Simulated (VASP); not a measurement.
# What goes wrong when TaSe2 is relaxed with a bad input, part 2 of 2

Some relaxations of TaSe2 get a fault in the input on purpose. Which of them show, and how? The starting structure is a computed structure from the Materials Project. The first relaxation on each setting starts from this cell expanded by 3 % in volume.

VASP 6.6.1.

Results so far: reference 21.33 Å³ an atom; a loose energy criterion for the relaxation 23.05 Å³ an atom; a k mesh far too coarse 23.48 Å³ an atom.

### 5. Relaxation with a functional's name that the tag doesn't take

Level of this step: the functional as typed; plane waves and PAW (Ta_pv, Se) (VASP).

A slip made on purpose: a functional's name that the tag doesn't take. Against step 2 the input has GGA = PBESOL (also changed: NELM).

INCAR

```
SYSTEM = TaSe2
PREC = Accurate
ENCUT = 450
EDIFF = 1E-06
NELM = 60
ISMEAR = 1
SIGMA = 0.15
LREAL = .FALSE.
ALGO = Normal
GGA = PBESOL
NBANDS = 17
LASPH = .TRUE.
LORBIT = 11
LWAVE = .FALSE.
LCHARG = .FALSE.
KPAR = 4
IBRION = 2
NSW = 50
ISIF = 3
EDIFFG = -0.006
```

POSCAR

```
TaSe2
1.0
    3.5446009058      0.0000000000      0.0000000000
   -1.7723004529      3.0697144307      0.0000000000
    0.0000000000      0.0000000000      6.6649456627
Ta Se
1 2
Direct
    0.0000000000      0.0000000000      0.0000000000
    0.3333333333      0.6666666667      0.2466072700
    0.6666666667      0.3333333333      0.7533927300
```

KPOINTS

```
Automatic mesh
0
Gamma
12 12 6
0 0 0
```

Potentials, in the order of the species: Ta_pv and Se (PBE family, release 64).

Launch:

```sh
> mpirun -np 4 vasp_std
```

Output:

```text
[banner, memory and clock lines left out]
running    4 mpi-ranks, on    1 nodes
[...]
|                                                                             |
|     EEEEEEE  RRRRRR   RRRRRR   OOOOOOO  RRRRRR      ###     ###     ###     |
|     E        R     R  R     R  O     O  R     R     ###     ###     ###     |
|     E        R     R  R     R  O     O  R     R     ###     ###     ###     |
|     EEEEE    RRRRRR   RRRRRR   O     O  RRRRRR       #       #       #      |
|     E        R   R    R   R    O     O  R   R                               |
|     E        R    R   R    R   O     O  R    R      ###     ###     ###     |
|     EEEEEEE  R     R  R     R  OOOOOOO  R     R     ###     ###     ###     |
|                                                                             |
|     Error: One of the selected functionals does not exist.                  |
|                                                                             |
|       ---->  I REFUSE TO CONTINUE WITH THIS SICK JOB ... BYE!!! <----       |
|                                                                             |

1
1
1
1
```

The job ended after 4.6 s (4 MPI ranks of AMD EPYC 7R13 (Zen 3), shared host).

VASP stopped with this message: “Error: One of the selected functionals does not exist”.

### 6. Relaxation with the cell held fixed (ISIF = 2)

A slip made on purpose: the cell held fixed (ISIF = 2). Against step 2 the input has ISIF = 2 (also changed: NELM).

Changes to INCAR since step 5:

```diff
@@ -9,3 +9,3 @@
 ALGO = Normal
-GGA = PBESOL
+GGA = PS
 NBANDS = 17
@@ -18,3 +18,3 @@
 NSW = 50
-ISIF = 3
+ISIF = 2
 EDIFFG = -0.006
```

POSCAR is that of step 5.

KPOINTS is that of step 5.

Launch:

```sh
> mpirun -np 4 vasp_std
```

Output:

```text
[... set-up lines as in an earlier step ...]
 entering main loop
       N       E                     dE             d eps       ncg     rms          rms(c)
[... 13 cycles as in an earlier step ...]
   1 F= -.22588283E+02 E0= -.22588390E+02  d E =-.225883E+02
[...]
N       E                     dE             d eps       ncg     rms          rms(c)
DAV:   1    -0.225961961200E+02   -0.79139E-02   -0.56177E-01  3418   0.362E+00    0.411E-01
DAV:   2    -0.225978966862E+02   -0.17006E-02   -0.24242E-02  4107   0.811E-01    0.186E-01
DAV:   3    -0.225978869318E+02    0.97544E-05   -0.20384E-04  4269   0.954E-02    0.114E-01
DAV:   4    -0.225978878601E+02   -0.92822E-06   -0.76908E-05  4119   0.467E-02    0.809E-03
DAV:   5    -0.225978856359E+02    0.22242E-05   -0.11381E-05  3867   0.179E-02    0.706E-03
DAV:   6    -0.225978848100E+02    0.82584E-06   -0.35740E-06  3776   0.919E-03
   2 F= -.22597885E+02 E0= -.22597899E+02  d E =-.960205E-02
 trial-energy change:   -0.009602  1 .order   -0.009565   -0.013711   -0.005420
 step:   1.6264(harm=  1.6536)  dis= 0.02958  next Energy=   -22.599591 (dE=-0.113E-01)
[...]
N       E                     dE             d eps       ncg     rms          rms(c)
DAV:   1    -0.225989599587E+02   -0.10743E-02   -0.22071E-01  3430   0.227E+00    0.257E-01
DAV:   2    -0.225996364002E+02   -0.67644E-03   -0.96233E-03  4128   0.511E-01    0.118E-01
DAV:   3    -0.225996339723E+02    0.24280E-05   -0.78978E-05  4239   0.596E-02    0.726E-02
DAV:   4    -0.225996359643E+02   -0.19920E-05   -0.28626E-05  4142   0.286E-02    0.557E-03
DAV:   5    -0.225996349784E+02    0.98591E-06   -0.41318E-06  3783   0.108E-02
   3 F= -.22599635E+02 E0= -.22599601E+02  d E =-.113522E-01
[...]
reached required accuracy - stopping structural energy minimisation
```

Elapsed: 47 s, on 4 MPI ranks; peak memory 0.96 GiB.

From OUTCAR (step 6):

```text
  Total       -2.0540801     -2.0540801     -0.4297337      0.0000000     -0.0000000      0.0000000
  in kB      -45.3801607    -45.3801607     -9.4939739      0.0000000     -0.0000000      0.0000000
  external PRESSURE =     -33.4180984 kB  Pullay stress =       0.0000000 kB

 POSITION                                       TOTAL-FORCE (eV/Angst)
 -----------------------------------------------------------------------------------
      0.00000      0.00000      0.00000         0.000000      0.000000      0.000000
     -0.00000      2.04648      1.61405        -0.000000     -0.000000     -0.002817
      1.77230      1.02324      5.05090         0.000000      0.000000      0.002817
 -----------------------------------------------------------------------------------
    total drift:                               -0.000000      0.000000     -0.000000

  FREE ENERGIE OF THE ION-ELECTRON SYSTEM (eV)
  ---------------------------------------------------
  free  energy   TOTEN  =       -22.5996349784 eV

  energy  without entropy=      -22.5995345397  energy(sigma->0) =      -22.59960150

[... 2 parts as in an earlier step ...]

[... 2 further parts left out ...]
[key lines of the parts left out:]
E-fermi :   3.7515
```

With the cell held fixed (ISIF = 2) the cell ends at 24.174 Å³ an atom, +13.32 % from the reference.

### 7. The runs compared

```csv
run,ended,volume (Å³/atom),change (%),pressure left (GPa),core minutes
reference,converged,21.332,-,0.01,22.8
a loose energy criterion for the relaxation,converged,23.053,8.07,-0.11,3.87
a k mesh far too coarse,converged,23.479,10.06,-0.03,3.2
a functional's name that the tag doesn't take,stopped by VASP,-,-,-,0.307
the cell held fixed (ISIF = 2),converged,24.174,13.32,-3.34,3.13
```

Core minutes are wall time times ranks, summed over the relaxations behind a row (those for a bulk modulus apart), on shared hosts.

### 8. What came out

```
volume of the reference                                                   : 21.33 Å³/atom
volume against the reference, a loose energy criterion for the relaxation : +8.07 %
volume against the reference, a k mesh far too coarse                     : +10.06 %
volume against the reference, the cell held fixed (ISIF = 2)              : +13.32 %
run with a functional's name that the tag doesn't take                    : stopped by VASP
```

**Reading.** VASP stopped by itself in the run with a functional's name that the tag doesn't take. Finished, but with signs in the output that stand out against the reference: a loose energy criterion for the relaxation, with the volume changed by +8.1 %, a by +1.5 % and c by +4.9 % (signs: a stress of up to 1.7 GPa and forces of up to 0.35 eV/Å); a k mesh far too coarse, with the volume changed by +10.1 %, a by -6.3 % and c by +25.2 % (signs: -2.4 GPa at the first ionic step (of the first relaxations, not shown; reference: -5.1 GPa)); the cell held fixed (ISIF = 2), with the volume kept at the input's, +13.3 % from the reference (signs: a stress of up to 4.5 GPa). The reference was restarted once and the runs with a slip weren't, so their cells may not have settled fully. Further runs on this material are not shown.

[Lines on the potential files, build, host, timing and source positions are cut from VASP's logs without a mark.]

[Logs are printed without paths, hosts, clocks, repeated set-up lines and the standing remarks that a program may print on its own settings, such as how far it seeks lower states.]

[Hosts, paths, dates, database ids (printed as entryN), source tags and the programs' standing remarks are cut or masked in the printed files.]
